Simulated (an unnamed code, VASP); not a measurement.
# NiO in two plane-wave programs, part 2 of 3

One calculation is typed for both programs; each brings its own data sets. How far apart do they land? The cell is taken from a series of runs on this material, whose earlier steps may have relaxed, scaled, displaced or heated it; both programs get it as it stands.

VASP 6.6.1 and the unnamed code.

So far: Set-up; the unnamed code: single point, LDA, DFT+U, pair 1.

### Step 3. VASP: single point, LDA, DFT+U, pair 1

Level of this step: LDA, DFT+U (Ni d 8.4 eV), spin-polarised from a ferromagnetic start; plane waves and PAW (Ni, O) (VASP).

The same cell, functional (in two slightly different forms), mesh and smearing now go to VASP, with its own data sets.

Lines of VASP's logs that name or quote its potential files are left out.

File INCAR:

```
SYSTEM = NiO
PREC = Accurate
ENCUT = 520
EDIFF = 1E-06
NELM = 200
ISMEAR = -1
SIGMA = 0.05
LREAL = .FALSE.
ALGO = Normal
GGA = PW92
NBANDS = 27
ISPIN = 2
MAGMOM = 1.73 1.73 0.19 0.19
LDAU = .TRUE.
LDAUTYPE = 2
LDAUL = 2 -1
LDAUU = 8.4 0
LDAUJ = 0 0
LDAUPRINT = 1
LASPH = .TRUE.
LMAXMIX = 4
LORBIT = 11
LWAVE = .FALSE.
LCHARG = .FALSE.
ISIF = 2
GGA_COMPAT = .FALSE.
KPAR = 2
```

File POSCAR:

```
NiO
1.0
    0.0000000000     -2.0859016410     -2.0859016410
   -2.0859016410      0.0000000000     -2.0859016410
    2.0859016410      2.0859016410     -4.1718032820
Ni O
2 2
Direct
    0.5000000000      0.5000000000      0.5000000000
    0.0000000000      0.0000000000      0.0000000000
    0.7500000000      0.7500000000      0.7500000000
    0.2500000000      0.2500000000      0.2500000000
```

File KPOINTS:

```
Automatic mesh
0
Gamma
9 9 9
0 0 0
```

The projector-augmented-wave data sets are Ni and O (LDA family, release 64).

Launch:

```sh
$ mpirun -np 2 vasp_std
```

Numbers of over 12 decimals in the logs are rounded to 6 here.

What it wrote:

```text
[banner, memory and clock lines left out]
running    2 mpi-ranks, on    1 nodes
 distrk:  each k-point on    1 cores,    2 groups
 distr:  one band on    1 cores,    1 groups

 POSCAR found type information on POSCAR NiO
 POSCAR found :  2 types and       4 ions
|                                                                             |
|               ----> ADVICE to this user running VASP <----                  |
|                                                                             |
|     You enforced a specific xc type in the INCAR file but a different       |
|     [... a line on the potential file left out ...]
|     I HOPE YOU KNOW WHAT YOU ARE DOING!                                     |
|                                                                             |

 LDA part: xc-table for (Slater(with rela. corr.)+PW92), standard interpolation
 POSCAR, INCAR and KPOINTS ok, starting setup
 FFT: planning ... GRIDC
 FFT: planning ... GRID_SOFT
 FFT: planning ... GRID
 WAVECAR not read
 entering main loop
       N       E                     dE             d eps       ncg     rms          rms(c)
DAV:   1     0.254916468573E+03    0.25492E+03   -0.15043E+04  9612   0.158E+03
DAV:   2     0.758337651540E+01   -0.24733E+03   -0.22246E+03  9402   0.341E+02
DAV:   3    -0.197050843604E+02   -0.27288E+02   -0.26396E+02 10114   0.124E+02
DAV:   4    -0.202661168726E+02   -0.56103E+00   -0.55938E+00  9843   0.183E+01
DAV:   5    -0.202748171683E+02   -0.87003E-02   -0.86994E-02 10091   0.218E+00    0.237E+01
DAV:   6    -0.214261248169E+02   -0.11513E+01   -0.31750E+01 11735   0.101E+02    0.293E+01
DAV:   7    -0.219135294384E+02   -0.48740E+00   -0.34032E+00  9710   0.253E+01    0.159E+01
DAV:   8    -0.224485386613E+02   -0.53501E+00   -0.57416E-01 10803   0.674E+00    0.106E+01
DAV:   9    -0.227594077395E+02   -0.31087E+00   -0.23420E-01 11617   0.111E+01    0.112E+00
DAV:  10    -0.227854581411E+02   -0.26050E-01   -0.13607E-01 11136   0.350E+00    0.106E+00
DAV:  11    -0.227851444380E+02    0.31370E-03   -0.12230E-02  9498   0.177E+00    0.339E-01
DAV:  12    -0.227881048181E+02   -0.29604E-02   -0.30815E-03 10839   0.124E+00    0.155E-01
DAV:  13    -0.227884793600E+02   -0.37454E-03   -0.82763E-04 11102   0.277E-01    0.460E-02
DAV:  14    -0.227885136410E+02   -0.34281E-04   -0.98269E-05 11473   0.768E-02    0.225E-02
DAV:  15    -0.227885141461E+02   -0.50510E-06   -0.68798E-06  9633   0.271E-02
   1 F= -.22788514E+02 E0= -.22788514E+02  d E =-.156076E-10  mag=     4.0000
```

From OUTCAR (step 3):

```text
ion  position               nearest neighbor table
   1  0.500  0.500  0.500-   4 2.09   4 2.09   3 2.09   4 2.09   3 2.09   3 2.09   2 2.95   2 2.95
                             2 2.95   2 2.95   2 2.95   2 2.95
   2  0.000  0.000  0.000-   3 2.09   3 2.09   3 2.09   4 2.09   4 2.09   4 2.09   1 2.95   1 2.95
                             1 2.95   1 2.95   1 2.95   1 2.95
   3  0.750  0.750  0.750-   1 2.09   1 2.09   1 2.09   2 2.09   2 2.09   2 2.09
   4  0.250  0.250  0.250-   2 2.09   2 2.09   1 2.09   2 2.09   1 2.09   1 2.09

  LATTYP: Found a trigonal (rhomboedric) cell.
 ALAT       =     5.1093946741
 COS(alpha) =     0.8333333333

 Subroutine GETGRP returns: Found 12 space group operations
 (whereof 12 operations were pure point group operations)

The static configuration has the point symmetry D_3d.

 Found     85 irreducible k-points:

   k-points           NKPTS =     85   k-points in BZ     NKDIM =     85   number of bands    NBANDS=     27

   dimension x,y,z NGX =    24 NGY =   24 NGZ =   40
   dimension x,y,z NGXF=    48 NGYF=   48 NGZF=   80

   ENCUT  =  520.0 eV  38.22 Ry    6.18 a.u.   5.48  5.48  9.50*2*pi/ulx,y,z

   NELECT =      32.0000    total number of electrons

 k-points in reciprocal lattice and weights: Automatic mesh
   0.00000000  0.00000000  0.00000000       0.001
   0.11111111  0.00000000  0.00000000       0.008
   0.22222222  0.00000000  0.00000000       0.008
   0.33333333  0.00000000  0.00000000       0.008
   0.44444444  0.00000000  0.00000000       0.008
   0.11111111  0.11111111 -0.00000000       0.008
   0.22222222  0.11111111  0.00000000       0.016
   0.33333333  0.11111111  0.00000000       0.016
   0.44444444  0.11111111  0.00000000       0.016
[...]
-0.0000  0.0000  0.0000 -0.0000  1.0546

spin component  2

  0.9898  0.0000 -0.0000  0.0000  0.0000
  0.0000  0.9898 -0.0000 -0.0000  0.0000
 -0.0000 -0.0000  0.1335 -0.0000  0.0000
  0.0000 -0.0000 -0.0000  0.9898 -0.0000
  0.0000  0.0000  0.0000 -0.0000  0.1335

 occupancies and eigenvectors

  o =  0.1335  v =  0.0000  0.0000  0.0000  0.0000  0.0000 -0.0000 -0.0000 -0.9909 -0.0000  0.1345      0.0000  0.0000  0.0000  0.0000  0.0000  0.0000  0.0000  0.0000  0.0000  0.0000
  o =  0.1335  v =  0.0000  0.0000  0.0000  0.0000  0.0000  0.0000 -0.0000  0.1345  0.0000  0.9909      0.0000  0.0000  0.0000  0.0000  0.0000  0.0000  0.0000  0.0000  0.0000  0.0000
  o =  0.9898  v =  0.0000  0.0000  0.0000  0.0000  0.0000 -0.5774  0.5774  0.0000  0.5774 -0.0000      0.0000  0.0000  0.0000  0.0000  0.0000  0.0000  0.0000  0.0000  0.0000  0.0000
  o =  0.9898  v =  0.0000  0.0000  0.0000  0.0000  0.0000 -0.3927  0.4236  0.0000 -0.8163  0.0000      0.0000  0.0000  0.0000  0.0000  0.0000  0.0000  0.0000  0.0000  0.0000  0.0000
  o =  0.9898  v =  0.0000  0.0000  0.0000  0.0000  0.0000 -0.7159 -0.6980  0.0000 -0.0179 -0.0000      0.0000  0.0000  0.0000  0.0000  0.0000  0.0000  0.0000  0.0000  0.0000  0.0000
  o =  0.9904  v = -0.1442  0.6239 -0.0000 -0.7681 -0.0000  0.0000  0.0000  0.0000  0.0000  0.0000      0.0000  0.0000  0.0000  0.0000  0.0000  0.0000  0.0000  0.0000  0.0000  0.0000
  o =  0.9904  v =  0.8037  0.5267  0.0000  0.2769 -0.0000  0.0000  0.0000  0.0000  0.0000  0.0000      0.0000  0.0000  0.0000  0.0000  0.0000  0.0000  0.0000  0.0000  0.0000  0.0000
  o =  0.9904  v =  0.5774 -0.5774  0.0000 -0.5774  0.0000  0.0000  0.0000  0.0000  0.0000  0.0000      0.0000  0.0000  0.0000  0.0000  0.0000  0.0000  0.0000  0.0000  0.0000  0.0000
  o =  1.0546  v =  0.0000  0.0000 -0.0000 -0.0000  1.0000  0.0000  0.0000  0.0000  0.0000  0.0000      0.0000  0.0000  0.0000  0.0000  0.0000  0.0000  0.0000  0.0000  0.0000  0.0000
  o =  1.0546  v = -0.0000 -0.0000  1.0000 -0.0000  0.0000  0.0000  0.0000  0.0000  0.0000  0.0000      0.0000  0.0000  0.0000  0.0000  0.0000  0.0000  0.0000  0.0000  0.0000  0.0000

 average (electrostatic) potential at core
       1 -84.5923       2 -84.5923       3 -68.6542       4 -68.6542

 E-fermi :   7.2767

 spin component 1
 k-point     1 :       0.0000    0.0000    0.0000
  band No.  band energies     occupation
    ...
     14       5.0976      1.00000
     15       5.0976      1.00000
     16       5.0976      1.00000
     17       6.1714      1.00000
     18       6.1714      1.00000
     19       9.3019      0.00000
     20      13.1668      0.00000
     21      17.5263      0.00000
     22      21.3347      0.00000
     23      21.3347      0.00000
    ...

 k-point     2 :       0.1111    0.0000    0.0000
  band No.  band energies     occupation
    ...
     14       4.5418      1.00000
     15       5.1051      1.00000
     16       5.1966      1.00000
     17       5.5635      1.00000
     18       6.0312      1.00000
     19      10.1209      0.00000
     20      13.8241      0.00000
     21      17.3520      0.00000
     22      20.1048      0.00000
     23      21.4930      0.00000
    ...

 k-point     3 :       0.2222    0.0000    0.0000
  band No.  band energies     occupation
    ...
     14       3.6608      1.00000
     15       4.2547      1.00000
     16       5.1018      1.00000
     17       5.3484      1.00000
     18       5.6892      1.00000
     19      11.7121      0.00000
     20      15.2178      0.00000
     21      16.8713      0.00000
     22      18.4832      0.00000
     23      19.5636      0.00000
    ...

 k-point     4 :       0.3333    0.0000    0.0000
  band No.  band energies     occupation
    ...
     14       3.0557      1.00000
     15       3.0641      1.00000
     16       5.0574      1.00000
     17       5.2654      1.00000
     18       5.3179      1.00000
     19      13.2607      0.00000
     20      15.9731      0.00000
     21      16.4915      0.00000
     22      17.8736      0.00000
     23      18.2041      0.00000
    ...

 k-point     5 :       0.4444    0.0000    0.0000
  band No.  band energies     occupation
    ...
     14       2.6664      1.00000
     15       3.8614      1.00000
     16       4.7441      1.00000
     17       5.0117      1.00000
     18       5.0738      1.00000
     19      14.4586      0.00000
     20      15.3018      0.00000
     21      16.7250      0.00000
     22      17.2744      0.00000
     23      18.2444      0.00000
    ...

 k-point     6 :       0.1111    0.1111   -0.0000
  band No.  band energies     occupation
    ...
     14       4.3614      1.00000
     15       5.2443      1.00000
     16       5.2443      1.00000
     17       5.6646      1.00000
     18       5.9069      1.00000
     19      10.1608      0.00000
     20      13.8058      0.00000
     21      17.3477      0.00000
     22      20.1396      0.00000
     23      21.2860      0.00000
    ...

  Total       -4.4362862     -4.4362862     -4.4362862     -0.0003006      0.0003006      0.0003006
  in kB     -195.7891724   -195.7891724   -195.7891724     -0.0132672      0.0132672      0.0132672
  external PRESSURE =    -195.7891724 kB  Pullay stress =       0.0000000 kB

  energy-cutoff  :      520.00
  volume of cell :       36.30
      direct lattice vectors                 reciprocal lattice vectors
     0.000000000 -2.085901641 -2.085901641     0.119852248 -0.359556743 -0.119852248
    -2.085901641  0.000000000 -2.085901641    -0.359556743  0.119852248 -0.119852248
     2.085901641  2.085901641 -4.171803282     0.119852248  0.119852248 -0.119852248

 POSITION                                       TOTAL-FORCE (eV/Angst)
 -----------------------------------------------------------------------------------
      0.00000      0.00000     -4.17180         0.000000      0.000000      0.000000
      0.00000      0.00000      0.00000         0.000000      0.000000     -0.000000
      0.00000      0.00000     -6.25770        -0.000000     -0.000000     -0.000000
      0.00000      0.00000     -2.08590         0.000000      0.000000      0.000000
 -----------------------------------------------------------------------------------
    total drift:                               -0.000000     -0.000000      0.000000

  FREE ENERGIE OF THE ION-ELECTRON SYSTEM (eV)
  ---------------------------------------------------
  free  energy   TOTEN  =       -22.7885141461 eV

  energy  without entropy=      -22.7885141461  energy(sigma->0) =      -22.78851415

 total charge
# of ion       s       p       d       tot
------------------------------------------
    1        0.351   0.438   8.285   9.074
    2        0.351   0.438   8.285   9.074
    3        1.532   3.462   0.000   4.994
    4        1.532   3.462   0.000   4.994
--------------------------------------------------
tot          3.767   7.800  16.570  28.137

 magnetization (x)
# of ion       s       p       d       tot
------------------------------------------
    1        0.010   0.013   1.839   1.862
    2        0.010   0.013   1.839   1.862
    3        0.014   0.134   0.000   0.148
    4        0.014   0.134   0.000   0.148
--------------------------------------------------
tot          0.047   0.293   3.679   4.019

[... 6 further parts left out ...]
```

The magnetic state follows from one typed start and may not be the lowest.

### Step 4. Differences

Known differences besides the potentials themselves: VASP starts from the moments at which the unnamed code ended; U acts on the PAW sphere in VASP and on atomic orbitals in the unnamed code, so only states and trends compare; the data sets hold 48 valence electrons in the unnamed code (on its default PAW (the set named soft_2) files) and 32 in VASP; the cutoff is 420 eV in the unnamed code and 520 eV in VASP; VASP's log shows a relativistic correction to its local exchange, the unnamed code's none; site moments are counted in spheres of each program's own size. Total energies have different zeros and are not compared.

The two programs side by side:

```csv
quantity,unnamed code,VASP,difference
gap on the k mesh (eV),2.347,3.010,-0.663
total moment (μB),4.00,4.00,0.00
moment on Ni1 (μB),1.73,1.86,-0.13
moment on Ni2 (μB),1.73,1.86,-0.13
moment on O3 (μB),0.19,0.15,+0.04
moment on O4 (μB),0.19,0.15,+0.04
```

A gap on the mesh is an upper bound, since the band edges may lie between its points.

### Step 5. What the set-up changes

Further runs change the set-up of one program: the unnamed code's method, potentials or start, or VASP's data sets, cutoff or form of LDA. The table gives the unnamed code less VASP for each quantity, since a change that brings one quantity closer may part another.

```csv
run,gap on the k mesh (eV),total moment (μB)
as above,-0.66,0
VASP with the data sets Ni_sv_GW and O,-0.20,0
```

### Step 6. The unnamed code: single point, LDA, DFT+U, pair 2

With cell and atoms fixed, the geometry can't cause a difference; cores, projectors, grids and the points listed under the comparison can. This pair takes another cell of the material, with 6 atoms against 4 for the pair before.

The cell is taken from a series of runs on this material, whose earlier steps may have relaxed, scaled, displaced or heated it; both programs get it as it stands.

File input.yaml:

```yaml
crystal:
  lattice:
    - [0.0, 2.085901641, 2.085901641]
    - [-2.085901641, 0.0, -2.085901641]
    - [-4.171803282, -4.171803282, 4.171803282]
  atoms:
    - { symbol: Ni, position: [0.0, 0.0, 0.0], spin: 2.0 }
    - { symbol: Ni, position: [0.333333333, 0.666666667, 0.666666667], spin: 2.0 }
    - { symbol: Ni, position: [0.666666667, 0.333333333, 0.333333333], spin: 2.0 }
    - { symbol: O, position: [0.666666667, 0.333333333, 0.833333333] }
    - { symbol: O, position: [0.0, 0.0, 0.5] }
    - { symbol: O, position: [0.333333333, 0.666666667, 0.166666667] }
magnetization:
  spin_polarized: true
kpoints:
  mp_grid: { grid: [9, 9, 3] }
hamiltonian:
  xc: lda
  hubbard:
    sites:
      - { species: Ni, l: d, u_eff: 1.98 }
      - { site: 0, l: d, u_eff: 1.98, starting_ns: [{ spin: up, occupation_matrix: ni1_major }, { spin: down, occupation_matrix: ni1_minor }] }
      - { site: 1, l: d, u_eff: 1.98, starting_ns: [{ spin: up, occupation_matrix: ni1_major }, { spin: down, occupation_matrix: ni1_minor }] }
      - { site: 2, l: d, u_eff: 1.98, starting_ns: [{ spin: up, occupation_matrix: ni1_major }, { spin: down, occupation_matrix: ni1_minor }] }
    projectors: ortho-atomic
    occupation_matrices:
      ni1_major:
        matrix:
          - [0.99, 0.0, 0.0, 0.0, 0.0]
          - [0.0, 0.997, 0.0, 0.0, 0.0]
          - [0.0, 0.0, 0.997, 0.0, 0.0]
          - [0.0, 0.0, 0.0, 0.99, 0.0]
          - [0.0, 0.0, 0.0, 0.0, 0.997]
      ni1_minor:
        matrix:
          - [0.246, 0.0, 0.0, 0.0, 0.0]
          - [0.0, 0.991, 0.0, 0.0, 0.0]
          - [0.0, 0.0, 0.991, 0.0, 0.0]
          - [0.0, 0.0, 0.0, 0.246, 0.0]
          - [0.0, 0.0, 0.0, 0.0, 0.991]
scf:
  occupations: { method: fermi_dirac, width: 0.05 }
output:
  eigenvalues: true
```

Launch:

```sh
$ dft run input.yaml --threads 4 --pin off --max-ram 8192MiB --backend cpu --events-out ev --progress --plain --runs-dir out
```

What it wrote:

```text
[...]
Crystal: 6 atoms, lattice volume = 54.454 Å³
Basis set: ecut = 420 eV, 1057 PW (Γ)
Bands: 47, of which v1, the nominal top of the filled ones, is band 36 counted from 1 (35 counted from 0)
Symmetry: 36 space group operations
[...]
k-points: 31 of 243
[...]
Starting moments: Σ|m| = 6 μB on 3 of 6 sites
[...]
k-point 1 ↑: bands = [... 32 lower, 11.6877, 11.7701, 11.7701, 12.7106, 12.7106, 13.9250, 13.9250, 16.4005, ... 7 higher]
  k-point 2 ↑: bands = [... 32 lower, 11.5185, 11.5498, 11.7741, 12.7060, 12.9596, 13.3867, 13.7845, 16.3352, ... 7 higher]
  k-point 30 ↓: bands = [... 32 lower, 12.6921, 14.7410, 14.7410, 14.7410, 15.5764, 15.5764, 15.5764, 23.1718, ... 7 higher]
Occupation matrices written to <dir>
[key lines of the parts left out:]
SCF converged after 12 iterations
Magnetization: 5.7796 μB (38.8898 up, 33.1102 down)
Free energy (F): -18979.237281 eV
Fermi energy:    13.895514 eV
```

Wall time 2.8 s (4 threads of Arm Neoverse V2, shared host); peak memory 0.44 GiB.

### Step 7. VASP: single point, LDA, DFT+U, pair 2

The same cell, functional (in two slightly different forms), mesh and smearing now go to VASP, with its own data sets.

Changes to INCAR since step 3:

```diff
@@ -10,5 +10,5 @@
 GGA = PW92
-NBANDS = 27
+NBANDS = 37
 ISPIN = 2
-MAGMOM = 1.73 1.73 0.19 0.19
+MAGMOM = 1.54 1.54 1.54 0.32 0.32 0.32
 LDAU = .TRUE.
@@ -16,3 +16,3 @@
 LDAUL = 2 -1
-LDAUU = 8.4 0
+LDAUU = 1.98 0
 LDAUJ = 0 0
```

File POSCAR:

```
NiO
1.0
    0.0000000000      2.0859016410      2.0859016410
   -2.0859016410      0.0000000000     -2.0859016410
   -4.1718032820     -4.1718032820      4.1718032820
Ni O
3 3
Direct
    1.0000000000      0.0000000000      1.0000000000
    0.3333333333      0.6666666667      0.6666666667
    0.6666666667      0.3333333333      0.3333333333
    0.6666666667      0.3333333333      0.8333333333
    1.0000000000      0.0000000000      0.5000000000
    0.3333333333      0.6666666667      0.1666666667
```

File KPOINTS:

```
Automatic mesh
0
Gamma
9 9 3
0 0 0
```

Launch:

```sh
$ mpirun -np 2 vasp_std
```

What it wrote:

```text
[banner, memory and clock lines left out]
running    2 mpi-ranks, on    1 nodes
[...]
[... a notice as in an earlier step ...]

 LDA part: xc-table for (Slater(with rela. corr.)+PW92), standard interpolation
 POSCAR, INCAR and KPOINTS ok, starting setup
[...]
entering main loop
       N       E                     dE             d eps       ncg     rms          rms(c)
DAV:   1     0.443934572171E+03    0.44393E+03   -0.21663E+04  4700   0.172E+03
DAV:   2     0.155954650333E+02   -0.42834E+03   -0.38852E+03  4636   0.397E+02
DAV:   3    -0.406461432865E+02   -0.56242E+02   -0.52670E+02  5060   0.154E+02
DAV:   4    -0.424007616656E+02   -0.17546E+01   -0.17418E+01  5047   0.287E+01
[...]
DAV:  15    -0.375113905481E+02    0.10345E-04   -0.24605E-05  7015   0.746E-02    0.158E-02
DAV:  16    -0.375113928100E+02   -0.22618E-05   -0.15854E-05  5386   0.381E-02    0.108E-02
DAV:  17    -0.375113920778E+02    0.73214E-06   -0.83293E-07  2685   0.167E-02
   1 F= -.37511392E+02 E0= -.37505214E+02  d E =-.123569E-01  mag=     5.8441
```

Hardware: 2 MPI ranks of Intel Xeon 6975P-C (Granite Rapids), shared host.

OUTCAR, selected parts (step 7):

```text
  Total       -4.1225078     -4.1225078     -4.1225078     -0.0045468      0.0045468      0.0045468
  in kB     -121.2940070   -121.2940070   -121.2940070     -0.1337789      0.1337789      0.1337789
  external PRESSURE =    -121.2940070 kB  Pullay stress =       0.0000000 kB

 POSITION                                       TOTAL-FORCE (eV/Angst)
 -----------------------------------------------------------------------------------
      0.00000      0.00000      0.00000         0.000000      0.000000      0.000000
     -4.17180     -2.08590      2.08590         0.000000      0.000000      0.000000
     -2.08590      0.00000      2.08590         0.000000      0.000000      0.000000
     -4.17180     -2.08590      4.17180        -0.000000     -0.000000      0.000000
     -2.08590     -2.08590      2.08590        -0.000000     -0.000000      0.000000
     -2.08590     -0.00000      0.00000         0.000000      0.000000     -0.000000
 -----------------------------------------------------------------------------------
    total drift:                               -0.000000      0.000000      0.000000

  FREE ENERGIE OF THE ION-ELECTRON SYSTEM (eV)
  ---------------------------------------------------
  free  energy   TOTEN  =       -37.5113920778 eV

  energy  without entropy=      -37.4990352067  energy(sigma->0) =      -37.50521364

 magnetization (x)
# of ion       s       p       d       tot
------------------------------------------
    1        0.010   0.016   1.571   1.597
    2        0.010   0.016   1.571   1.597
    3        0.010   0.016   1.571   1.597
    4        0.028   0.278   0.000   0.306
    5        0.028   0.278   0.000   0.306
    6        0.028   0.278   0.000   0.306
--------------------------------------------------
tot          0.117   0.880   4.712   5.708

[... 3 further parts left out ...]
[key lines of the parts left out:]
E-fermi :   7.3591
```

The run ends at a pressure of -12.13 GPa.

[end of part 2 of 3]

[Lines on the potential files, build, host, timing and source positions are cut from VASP's logs without a mark.]

[Logs are printed without paths, hosts, clocks, repeated set-up lines and the standing remarks that a program may print on its own settings, such as how far it seeks lower states.]

[Hosts, paths, dates, database ids (printed as entryN), source tags and the programs' standing remarks are cut or masked in the printed files.]

[VASP runs that did not converge can be left out without a line of their own.]
